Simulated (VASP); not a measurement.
## BIr: equation of state with PBE

The system is BIr.

```xyz
2
Lattice="3.0421 0.0000 0.0000 -1.5211 2.6345 0.0000 0.0000 0.0000 2.7030" Properties=species:S:1:pos:R:3 pbc="T T T"
Ir    1.5211    0.8782    0.0000
B     0.0000    0.0000    1.3515
```

The cell comes from a database or a generator and needn't be the stable form of this composition.

- Program: VASP 6.6.1
- Task: equation of state
- Functional: PBE
- Potentials or basis: VASP PAW PBE potentials, release 64 (Ir, B)
- Cutoff: 520 eV
- k mesh: 10 × 10 × 10
- Occupations: fermi-dirac, width 0.05 eV
- Spin: no spin polarisation
- Further INCAR settings: ALGO = Normal; EDIFF = 1e-07; NBANDS = 13

```
Equilibrium volume                        : 10.94 Å³/atom
Bulk modulus at fixed shape and positions : 314 GPa
Pressure derivative of the bulk modulus   : 4.6
```

Energy against volume, from the lowest point:
| volume (Å³/atom) | energy (meV/atom) |
| --- | --- |
| 10.182 | 58.54 |
| 10.398 | 28.37 |
| 10.615 | 9.31 |
| 10.832 | 0.20 |
| 11.048 | 0.00 |
| 11.265 | 7.78 |
| 11.481 | 22.70 |

All runs of the series together: 81 s on 1 thread of Intel(R) Xeon(R) Platinum 8488C (Sapphire Rapids) (shared host).

Caveat: the cell was scaled at fixed shape and fractional positions, which overstates the stiffness of a crystal with free parameters, most of all of layers and chains. The run has no spin-orbit coupling, so splittings on Ir are missing.
